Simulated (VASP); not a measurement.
# Sc3Hg (Pm-3m) in VASP: further runs, part 2 of 2

VASP 6.6.1. Earlier steps stand in the parts before.

## 3. Single point, PBEsol+D3(BJ)

This run uses another cell than the first one, of 20.58 Å³/atom, 1.028 times its volume.

The input, INCAR:

```
ALGO     = Normal         # electronic algorithm
EDIFF    = 1E-7           # SCF threshold, eV
ENCUT    = 520            # plane-wave cutoff, eV
GGA      = PS             # functional
ISIF     = 2              # what is computed and relaxed
ISMEAR   = 1              # smearing method
IVDW     = 12             # dispersion correction
LASPH    = T              # aspherical terms in the spheres
LCHARG   = F              # write CHGCAR
LREAL    = F              # projectors in reciprocal space
LWAVE    = F              # write WAVECAR
NBANDS   = 30             # bands
NELM     = 100            # most SCF steps
PREC     = Accurate       # precision mode
SIGMA    = 0.1            # smearing width, eV
```

The input, KPOINTS:

```
k-points
0
Gamma
  5 5 5
```

The input, POSCAR:

```
Sc3Hg
1.0
    4.3501218982      0.0000000000      0.0000000000
    0.0000000000      4.3501218982      0.0000000000
    0.0000000000      0.0000000000      4.3501218982
Sc Hg
3 1
Direct
    0.0000000000      0.5000000000      0.5000000000
    0.5000000000      0.0000000000      0.5000000000
    0.5000000000      0.5000000000      0.0000000000
    0.0000000000      0.0000000000      0.0000000000
```

Potentials or basis: VASP PAW PBE potentials, release 64 (Sc_sv, Hg).

Run with:

```
cat potpaw_PBE.64/Sc_sv/POTCAR potpaw_PBE.64/Hg/POTCAR > POTCAR
mpirun -np 1 vasp_std > vasp.out
```

Wall time 15 s (1 thread of Intel Xeon 6975P-C, shared host); peak memory 0.19 GiB.

It converged, with:

| Item | Value |
| --- | --- |
| Free energy | -23.3954 eV |
| Pressure | -0.7 GPa |
| Dispersion energy per atom | -0.478 eV |

Levels at points of the mesh, in eV from the Fermi level:
```tsv
k point	band 18	band 19	band 20	band 21	band 22	band 23	band 24	band 25	band 26	band 27
(0.00, 0.00, 0.00)	-7.35	-2.78	-0.18	-0.18	-0.18	-0.08	-0.08	1.42	1.42	1.42
```

Caveat: the PAW data sets were made with another functional, which shifts forces and pressure a little; spin-orbit coupling is left out, which moves the levels of the heavy elements; pairwise dispersion overbinds metals, which lowers pressure and volume.

## 4. Single point, PBEsol+D3(BJ)

This run uses another cell than the first one, of 21.14 Å³/atom, 1.056 times its volume.

The input, INCAR:

```
ALGO = Normal
EDIFF = 1E-6
ENCUT = 520
GGA = PS
ISIF = 2
ISMEAR = 1
IVDW = 12
LASPH = T
LCHARG = F
LREAL = F
LWAVE = F
NBANDS = 30
NELM = 80
PREC = Accurate
SIGMA = 0.1
```

KPOINTS is that of step 3.

The input, POSCAR:

```
Sc3Hg
1.0
    4.3889643276      0.0000000000      0.0000000000
    0.0000000000      4.3889643276      0.0000000000
    0.0000000000      0.0000000000      4.3889643276
Sc Hg
3 1
Direct
    0.0000000000      0.5000000000      0.5000000000
    0.5000000000      0.0000000000      0.5000000000
    0.5000000000      0.5000000000      0.0000000000
    0.0000000000      0.0000000000      0.0000000000
```

Potentials or basis: VASP PAW PBE potentials, release 64 (Sc_sv, Hg).

Run with:

```
cat potpaw_PBE.64/Sc_sv/POTCAR potpaw_PBE.64/Hg/POTCAR > POTCAR
mpirun -np 1 vasp_std > vasp.out
```

OUTCAR:

```text
EDIFF = 1E-6
   ENCUT = 520
   GGA = PS
   ISIF = 2
   ISMEAR = 1
   IVDW = 12
   LASPH = T
   LREAL = F
   NELM = 80
   PREC = Accurate
 IVDW          = 12

 ion  position               nearest neighbor table
   1  0.000  0.500  0.500-   2 3.10   3 3.10   4 3.10   3 3.10   4 3.10   2 3.10   4 3.10   4 3.10
                             2 3.10   3 3.10   3 3.10   2 3.10
   2  0.500  0.000  0.500-   1 3.10   3 3.10   4 3.10   3 3.10   4 3.10   1 3.10   3 3.10   3 3.10
[... 518 lines left out ...]
 Edisp (eV)   -1.86195

 E8    (eV) :    -1.3093

  FORCE on cell =-STRESS in cart. coord.  units (eV):
  Direction    XX          YY          ZZ          XY          YZ          ZX
  --------------------------------------------------------------------------------------
  -------------------------------------------------------------------------------------
  Total      -1.40171    -1.40171    -1.40171    -0.00000     0.00000     0.00000
  in kB     -26.56329   -26.56329   -26.56329    -0.00000     0.00000     0.00000
  external pressure =      -26.56 kB  Pullay stress =        0.00 kB

 VOLUME and BASIS-vectors are now :
 -----------------------------------------------------------------------------
  energy-cutoff  :      520.00
  volume of cell :       84.54
      direct lattice vectors                 reciprocal lattice vectors
     4.388964328  0.000000000  0.000000000     0.227844185  0.000000000  0.000000000
     0.000000000  4.388964328  0.000000000     0.000000000  0.227844185  0.000000000
     0.000000000  0.000000000  4.388964328     0.000000000  0.000000000  0.227844185

 POSITION                                       TOTAL-FORCE (eV/Angst)
 -----------------------------------------------------------------------------------
      0.00000      2.19448      2.19448         0.000000      0.000000      0.000000
      2.19448      0.00000      2.19448         0.000000      0.000000      0.000000
      2.19448      2.19448      0.00000         0.000000      0.000000      0.000000
      0.00000      0.00000      0.00000         0.000000      0.000000      0.000000
 -----------------------------------------------------------------------------------
    total drift:                                0.000000      0.000000      0.000000

  FREE ENERGIE OF THE ION-ELECTRON SYSTEM (eV)
  ---------------------------------------------------
  free  energy   TOTEN  =       -23.3733380368 eV

  energy  without entropy=      -23.3659103656  energy(sigma->0) =      -23.37086215
```

OSZICAR:

```text
N       E                     dE             d eps       ncg     rms          rms(c)
DAV:   1     0.801370350127E+03    0.80137E+03   -0.20667E+04   600   0.161E+03
DAV:   2     0.495673948403E+02   -0.75180E+03   -0.73722E+03   728   0.653E+02
DAV:   3    -0.211571293930E+02   -0.70725E+02   -0.67690E+02   990   0.241E+02
DAV:   4    -0.240279720456E+02   -0.28708E+01   -0.27638E+01   976   0.479E+01
DAV:   5    -0.240821474341E+02   -0.54175E-01   -0.53747E-01   992   0.747E+00    0.116E+01
DAV:   6    -0.218002928265E+02    0.22819E+01   -0.52697E+00   782   0.217E+01    0.404E+00
DAV:   7    -0.215340754029E+02    0.26622E+00   -0.11450E+00   864   0.887E+00    0.189E+00
DAV:   8    -0.215131445802E+02    0.20931E-01   -0.59023E-02   862   0.246E+00    0.312E-01
DAV:   9    -0.215113519531E+02    0.17926E-02   -0.11430E-02   824   0.993E-01    0.787E-02
DAV:  10    -0.215113774616E+02   -0.25508E-04   -0.42657E-04   940   0.205E-01    0.292E-02
DAV:  11    -0.215113887808E+02   -0.11319E-04   -0.45746E-05   944   0.706E-02    0.167E-02
DAV:  12    -0.215113890653E+02   -0.28451E-06   -0.41131E-06   674   0.219E-02
   1 F= -.23373338E+02 E0= -.23370862E+02  d E =-.742767E-02
```

Wall time 21 s (1 thread of Intel Xeon 6975P-C, shared host); peak memory 0.22 GiB.

Results:

- Free energy: -23.3733 eV
- Pressure: -2.7 GPa
- Dispersion energy per atom: -0.465 eV

Caveat: the PAW data sets were made with another functional, which shifts forces and pressure a little; spin-orbit coupling is left out, which moves the levels of the heavy elements; pairwise dispersion overbinds metals, which lowers pressure and volume.

## 5. Single point, PBEsol+D3(BJ)

This run uses another cell than the first one, of 21.69 Å³/atom, 1.083 times its volume.

The input, INCAR:

```
SYSTEM = Sc3Hg
  ALGO = Normal
  EDIFF = 1E-6
  ENCUT = 520
  GGA = PS
  ISIF = 2
  ISMEAR = 1
  IVDW = 12
  LASPH = .True.
  LCHARG = .False.
  LREAL = .False.
  LWAVE = .False.
  NBANDS = 30
  NELM = 60
  PREC = Accurate
  SIGMA = 0.1
```

The input, KPOINTS:

```
k-points
0
Gamma
  5 5 5
  0 0 0
```

The input, POSCAR:

```
Sc3Hg
1.0
    4.4271311505      0.0000000000      0.0000000000
    0.0000000000      4.4271311505      0.0000000000
    0.0000000000      0.0000000000      4.4271311505
Sc Hg
3 1
Direct
    0.0000000000      0.5000000000      0.5000000000
    0.5000000000      0.0000000000      0.5000000000
    0.5000000000      0.5000000000      0.0000000000
    0.0000000000      0.0000000000      0.0000000000
```

Run with:

```
cat potpaw_PBE.64/Sc_sv/POTCAR potpaw_PBE.64/Hg/POTCAR > POTCAR
mpirun -np 1 vasp_std > vasp.out
```

It took 20 s on 1 thread of Intel Xeon 6975P-C, shared host; peak memory 0.22 GiB.

It converged, with:

| Quantity | Value |
| --- | --- |
| Free energy | -23.3260 eV |
| Pressure | -4.4 GPa |
| Dispersion energy per atom | -0.453 eV |

Levels at points of the mesh, in eV from the Fermi level:
```
           k point  band 20  band 21  band 22  band 23  band 24  band 25
(0.00, 0.00, 0.00)    -0.16    -0.16    -0.16    -0.11    -0.11     1.29
```

Caveat: the PAW data sets were made with another functional, which shifts forces and pressure a little; spin-orbit coupling is left out, which moves the levels of the heavy elements; pairwise dispersion overbinds metals, which lowers pressure and volume.

## 6. The runs side by side

```csv
cell,gap on the mesh (eV),pressure (GPa)
"a = 4.311 Å, 4 atoms",none,1.6
"a = 4.350 Å, 4 atoms",none,-0.7
"a = 4.389 Å, 4 atoms",none,-2.7
"a = 4.427 Å, 4 atoms",none,-4.4
```

Alike in all rows: task single point; level PBEsol+D3(BJ); potentials or basis VASP PAW PBE potentials, release 64 (Sc_sv, Hg); no spin polarisation; k mesh 5 × 5 × 5; cutoff (eV) 520; smearing methfessel-paxton 0.1 eV.

Caveats: the PAW data sets were made with another functional, which shifts forces and pressure a little; spin-orbit coupling is left out, which moves the levels of the heavy elements; pairwise dispersion overbinds metals, which lowers pressure and volume.

Total energies depend on the potentials used, so only differences within one code and one set of settings carry meaning.
